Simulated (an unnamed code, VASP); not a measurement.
# ZnS: VASP beside the unnamed code, part 2 of 2

One calculation is typed for both programs; each brings its own data sets. How far apart do they land? The cell is taken from a series of runs on this material, whose earlier steps may have relaxed, scaled, displaced or heated it; both programs get it as it stands.

VASP 6.6.1 and the unnamed code.

So far: The starting structure; VASP: zone-centre phonons, PBE.

**3. The unnamed code: zone-centre phonons, PBE**

Level of this step: the unnamed code beside VASP: Kohn-Sham DFT, plane waves, PBE (unnamed code).

The unnamed code runs on its PAW soft_1 files.

The same cell, functional and mesh now go to the unnamed code, which takes its cutoff from its data sets.

Contents of input.yaml:

```yaml
crystal:
  lattice:
    - [0.0, 2.6401759327, 2.8140641686]
    - [2.6401759327, 0.0, 2.8140641686]
    - [2.6401759327, 2.6401759327, 0.0]
  atoms:
    - { symbol: S, position: [0.0, 0.0, 0.0] }
    - { symbol: Zn, position: [0.75, 0.75, 0.75] }
kpoints:
  mp_grid: { grid: [12, 12, 12] }
hamiltonian:
  xc: pbe
  pseudopotentials: { kind: paw, paw: { folder: soft_1 } }
scf:
  occupations: { method: fixed }
output:
  eigenvalues: true
phonons:
  method: dfpt
  dielectric: true
  rigid_motions: translations
```

The run is started by

```sh
dft run input.yaml --threads 4 --pin off --max-ram 10240MiB --backend cpu --events-out ev --progress --plain --runs-dir out
```

Numbers of over 12 decimals in the logs are rounded to 6 here.

Log:

```text
Engine: dft, aarch64-unknown-linux-gnu
Pseudopotentials: kind: paw
Pseudopotential: S, paw, valence charge 6, recommended cutoff 420 eV (normal), soft_1/S.paw
Pseudopotential: Zn, paw, valence charge 12, recommended cutoff 420 eV (normal), soft_1/Zn.paw
Functional definition: PBE
  parameter kappa = 0.804
  parameter beta = 0.066725
  exchange = pbe_x(kappa = kappa, mu = beta*pi^2/3)
  correlation = pbe_c(beta = beta)
Crystal: 2 atoms, lattice volume = 39.231 Å³
Basis set: ecut = 420 eV, 773 PW (Γ), exchange–correlation on 54×54×54 points (8 copies of the dense FFT grid, shifted against one another)
Bands: 13, of which v1, the nominal top of the filled ones, is band 9 counted from 1 (8 counted from 0)
Symmetry: 8 space group operations
k-points: 868 of 1728 (irreducible under 1 space group operation, time reversal used)
Non-local potential: S, projectors of the file, l = 0: 2, l = 1: 2, l = 2: 1
Non-local potential: Zn, projectors of the file, l = 0: 2, l = 1: 2, l = 2: 3, l = 3: 1
PAW form: soft (Blöchl's): semilocal exchange-correlation on the pseudo side does not see the compensation charge
PAW one-centre angular grid: S, 110 points (default); XC on 64 Gauss nodes
PAW one-centre angular grid: Zn, 590 points (default); XC on 64 Gauss nodes
Initial density: superposition of atomic densities (chi_scale 0.1, normalization cell, long waves kept (reshape's long-wave potential 0.00 eV rms))
Initial wavefunctions: pseudopotential atomic-orbital guess
Functional: x = pbe(κ = 0.804, μ = 0.219515), c = pbe(β = 0.066725)
SCF iter   1: F=—  HF=-4222.809491 eV  |F-HF|=—  |Δ(HF+E_count)|=         —  Δρ=4.13e-2  dr2=4.12e-1  ethr=3.10e-3  ⟨swp⟩=5.1  Hψ=67702  notcnv=0  defer=1712
preconditioner: auto → none  [insulator: Δε(μ)=2.238 eV  Ē_g=12.566 eV  n_scr=14 (ndim 8)  ℏωp=25.2 eV  f_vac=0.000  ε∞_Penn≈5.0]
SCF iter   2: F=—  HF=-4222.725741 eV  |F-HF|=—  |Δ(HF+E_count)|=   8.37e-2  Δρ=1.44e-2  dr2=4.54e-2  ethr=2.29e-3  ⟨swp⟩=2.0  Hψ=26847  notcnv=0  defer=1720
SCF iter   3: F=—  HF=-4222.718358 eV  |F-HF|=—  |Δ(HF+E_count)|=   7.38e-3  Δρ=1.05e-2  dr2=2.10e-2  ethr=2.52e-4  ⟨swp⟩=2.0  Hψ=19966  notcnv=0  defer=1734
SCF iter   4: F=—  HF=-4222.714885 eV  |F-HF|=—  |Δ(HF+E_count)|=   3.47e-3  Δρ=2.49e-3  dr2=1.73e-3  ethr=1.17e-4  ⟨swp⟩=2.0  Hψ=26910  notcnv=0  defer=1734
SCF iter   5: F=—  HF=-4222.714818 eV  |F-HF|=—  |Δ(HF+E_count)|=   6.74e-5  Δρ=6.35e-4  dr2=8.97e-5  ethr=9.63e-6  ⟨swp⟩=2.2  Hψ=18970  notcnv=0  defer=1736
SCF iter   6: F=—  HF=-4222.714855 eV  |F-HF|=—  |Δ(HF+E_count)|=   3.74e-5  Δρ=1.02e-4  dr2=1.86e-6  ethr=4.98e-7  ⟨swp⟩=2.6  Hψ=19786  notcnv=0  defer=1025
SCF iter   7: F=—  HF=-4222.714856 eV  |F-HF|=—  |Δ(HF+E_count)|=   3.27e-7  Δρ=1.36e-5  dr2=4.24e-8  ethr=1.03e-8  ⟨swp⟩=2.0  Hψ=17650  notcnv=0
SCF iter   8: F=—  HF=-4222.714856 eV  |F-HF|=—  |Δ(HF+E_count)|=   1.43e-8  Δρ=1.00e-6  dr2=3.35e-10  ethr=2.36e-10  ⟨swp⟩=2.0  Hψ=18286  notcnv=0
SCF iter   9: F=-4222.714856 eV  HF=-4222.714856 eV  |F-HF|=4.46e-11  |Δ(HF+E_count)|=  2.46e-11  Δρ=3.21e-7  dr2=1.77e-11  ethr=1.00e-12  ⟨swp⟩=9.1  Hψ=84247  notcnv=0
SCF 1 converged in 9 iterations: F = -4222.714856 eV  dr2 = 1.77e-11
  greatest PAW one-centre occupation: 0.983 electrons in one spin orbital (limit 2), on the Zn atom at site 1 (counted from 0), in its partial waves of l = 2
NSCF: frozen V_eff on 3 k-points
DFPT response loops at Γ: preconditioner auto → none (the input reference at scf.mixing.eps_inf says where Resta's filter doesn't serve); β = 0.50; Broyden in place of MSR1
── the response to a field inside a basis, on 12×12×12 k-points: an SCF that follows is theirs, and a resumed run solves both again ──
Bands: 10, of which v1, the nominal top of the filled ones, is band 9 counted from 1 (8 counted from 0)
k-points: 468 of 1728 (irreducible under 2 space group operations, time reversal used)
Initial density: handed on by an earlier stage of this run
Initial wavefunctions: pseudopotential atomic-orbital guess (no wavefunctions were taken with the density)
Eigensolver: Dense (468 Hₖ)
SCF iter   1: F=—  HF=-4222.715351 eV  |F-HF|=—  |Δ(HF+E_count)|=         —  Δρ=3.69e-4  dr2=1.92e-5  ethr=1.00e-1
preconditioner: auto → none  [insulator: Δε(μ)=2.190 eV  Ē_g=9.881 eV  n_scr=14 (ndim 8)  ℏωp=25.2 eV  f_vac=0.024  ε∞_Penn≈7.5]
SCF iter   2: F=—  HF=-4222.715347 eV  |F-HF|=—  |Δ(HF+E_count)|=   4.26e-6  Δρ=4.13e-4  dr2=2.87e-5  ethr=1.07e-7
SCF iter   3: F=—  HF=-4222.715363 eV  |F-HF|=—  |Δ(HF+E_count)|=   1.58e-5  Δρ=3.86e-4  dr2=3.42e-5  ethr=1.07e-7
SCF iter   4: F=-4222.715346 eV  HF=-4222.715346 eV  |F-HF|=1.53e-8  |Δ(HF+E_count)|=   1.68e-5  Δρ=1.72e-5  dr2=5.66e-8  ethr=1.07e-7
SCF 1 converged in 4 iterations: F = -4222.715346 eV  dr2 = 5.66e-8
DFPT response loops at Γ: mixed as the last ones told, above
SCF converged after 9 iterations
Free energy (F): -4222.714856 eV
Harris-Foulkes:  -4222.714856 eV  (|F-HF|=4.46e-11)
Internal energy: -4222.714856 eV  (E = F + TS)
E sigma→0 (E₀):  -4222.714856 eV
Fermi energy:    5.923755 eV
--- Per-component energies (eV) ---
  E_band       = 5.802402
  E_kinetic    = 253.410792
  E_local      = -2262.627748  (includes V_loc(G=0)·N_el)
  E_nonlocal   = 854.733667
  E_hartree    = 862.047971
  E_xc         = -167.450045
  E_vxc        = -133.860878  (∫ρ·V_xc dr)
  E_paw        = -2506.463222  (= ΣΔE_a)
  E_vpaw       = -429.948888  (= ΣTr[D̂ρ^β])
  E_aug_tail   = -0.000261  (compensation charges beyond the density's cutoff)
  E_ewald      = -1256.366011
  E_smearing   = -0.000000  (= −TS)
  E_closure    = 0.000000  (closes the sum)
  Σ components = -4222.714856   (vs F -4222.714856, Δ=0.00e0)
--- Band table (eV; the first three rows and the last of 868) ---
  k-point 0: bands = [... 5 lower, -0.0025, 5.6673, 5.9238, 5.9238, 7.9540, 12.2305, 12.2390, 12.2390]
  k-point 1: bands = [... 5 lower, -0.0044, 5.2243, 5.7005, 5.8627, 8.4233, 12.1230, 12.3674, 12.3771]
  k-point 2: bands = [... 5 lower, -0.0082, 4.1456, 5.4844, 5.7050, 9.0654, 12.1194, 12.6644, 12.6808]
  k-point 867: bands = [... 5 lower, 0.1899, 0.5368, 4.7884, 5.1541, 9.0921, 12.5519, 13.0278, 14.7419]
--- Phonons (Γ-DFPT): 4 representative perturbations + reference, on 868 of 1728 k-points (Σ response iterations 12) ---
  k mesh reduced under 1 symmetry operation, with k and −k counted as one. Each operation leaves every solved perturbation unchanged. A smaller set is not considered because the run solves the response to a homogeneous field
  ASR residual: 2.687e-4 → 0.000e0 eV/Å²; symmetrization residual: 7.472e-6 eV/Å²
  ASR residual per site (eV/Å²): 4.72e-5 2.69e-4
  Γ frequencies (cm⁻¹): 0.00 0.00 0.00 268.74 268.74 277.46
  ε∞ (high-frequency dielectric tensor):
        5.863750    -0.000000     0.000000
       -0.000000     5.863750     0.000000
        0.000000     0.000000     6.124260
  ε⁰ (static dielectric tensor: ions relaxed, cell fixed):
        8.882874    -0.000000     0.000000
       -0.000000     8.882874     0.000000
        0.000000     0.000000     9.459382
  ε⁰ − ε∞ (ionic part):
        3.019125     0.000000     0.000000
        0.000000     3.019125     0.000000
        0.000000     0.000000     3.335122
  softest optical mode at Γ: 268.74 cm⁻¹; the repairs (sum rule, projections) moved no ω² at Γ by more than (1.22 cm⁻¹)²
  Born effective charges Z* (e; rows j = field, columns β = displacement):
    site 0:
        -1.93377    0.00000   -0.00000
         0.00000   -1.93377   -0.00000
        -0.00000   -0.00000   -2.09847
    site 1:
         1.93377    0.00000    0.00000
         0.00000    1.93377    0.00000
         0.00000    0.00000    2.09847
  Z* charge neutrality: 9.892e-4 e pre-enforcement
  solved inside a basis spanned on kpoints, on 12×12×12 k-points, its susceptibility summed on 16×16×16: ε∞ is read to err by 1.6e-2, Z* by 1.3e-2 e (field_mesh: kpoints solves on kpoints); Z* is corrected for what the basis lacks
  optical modes at Γ without the LO–TO term, one row a degenerate level:
      ω (cm⁻¹)  modes    IR ((D/Å)²/amu)
        268.74      2             8.0210
        277.46      1             4.7228
  optical modes at Γ + LO–TO along q̂ = [1.0000, 0.0000, 0.0000]:
      ω (cm⁻¹)  modes    IR ((D/Å)²/amu)
        268.74      1             4.0105
        277.46      1             4.7228
        330.76      1             4.0105
  optical modes at Γ + LO–TO along q̂ = [0.0000, 1.0000, 0.0000]:
      ω (cm⁻¹)  modes    IR ((D/Å)²/amu)
        268.74      1             4.0105
        277.46      1             4.7228
        330.76      1             4.0105
  optical modes at Γ + LO–TO along q̂ = [0.0000, 0.0000, 1.0000]:
      ω (cm⁻¹)  modes    IR ((D/Å)²/amu)
        268.74      2             8.0210
        344.84      1             4.7228
```

The job ended after 2 min (4 threads of Arm Neoverse V1, shared host; peak memory 1.8 GiB).

The column dr2 measures how far the density is from self-consistency, as an energy; F and HF (Harris–Foulkes) agree once it is small.

**4. Side by side**

Known differences besides the potentials themselves: fixed occupations in the unnamed code, narrow Gaussian smearing in VASP; VASP's response is taken on the typed mesh, the unnamed code refines its own for the field response alone; the cutoff is 420 eV in the unnamed code and 500 eV in VASP. Total energies have different zeros and are not compared.

Both answers:

```
                                     quantity  unnamed  VASP  difference
                                        ε∞ xx    5.86   5.86     +0.12 %
                                        ε∞ yy    5.86   5.86     +0.12 %
                                        ε∞ zz    6.12   6.11     +0.26 %
 Born charge of S1 (mean of the diagonal) (e)   -1.99  -2.01       +0.02
Born charge of Zn2 (mean of the diagonal) (e)    1.99   2.01       -0.02
                   optical mode 1 to 2 (cm⁻¹)   268.7  270.2     -0.54 %
                        optical mode 3 (cm⁻¹)   277.5  278.0     -0.20 %
```

Modes are paired by rising frequency, not by their patterns, so a pair may set unlike modes beside each other; they are those without the splitting of longitudinal modes.

**5. What came out**

```json
{
 "r.m.s. difference of the optical zone-centre modes, each program's sorted by frequency (zone-centre phonons, PBE)": "1.2 cm⁻¹",
 "difference in optical mode 1 to 2 (zone-centre phonons, PBE)": "-0.5 %"
}
```

In words: The r.m.s. difference of the optical zone-centre modes, each program's sorted by frequency is 1.2 cm⁻¹ (zone-centre phonons, PBE). Among the rows given in per cent, the largest difference of the zone-centre phonons, PBE pair is in optical mode 1 to 2, -0.5 %. Such differences can come from data sets, numerical settings and the points named under the comparisons, not from the functional's error against experiment.

[Lines on the potential files, build, host, timing and source positions are cut from VASP's logs without a mark.]

[Logs are printed without paths, hosts, clocks, repeated set-up lines and the standing remarks that a program may print on its own settings, such as how far it seeks lower states.]

[Hosts, paths, dates, database ids (printed as entryN), source tags and the programs' standing remarks are cut or masked in the printed files.]

[VASP runs that did not converge can be left out without a line of their own.]
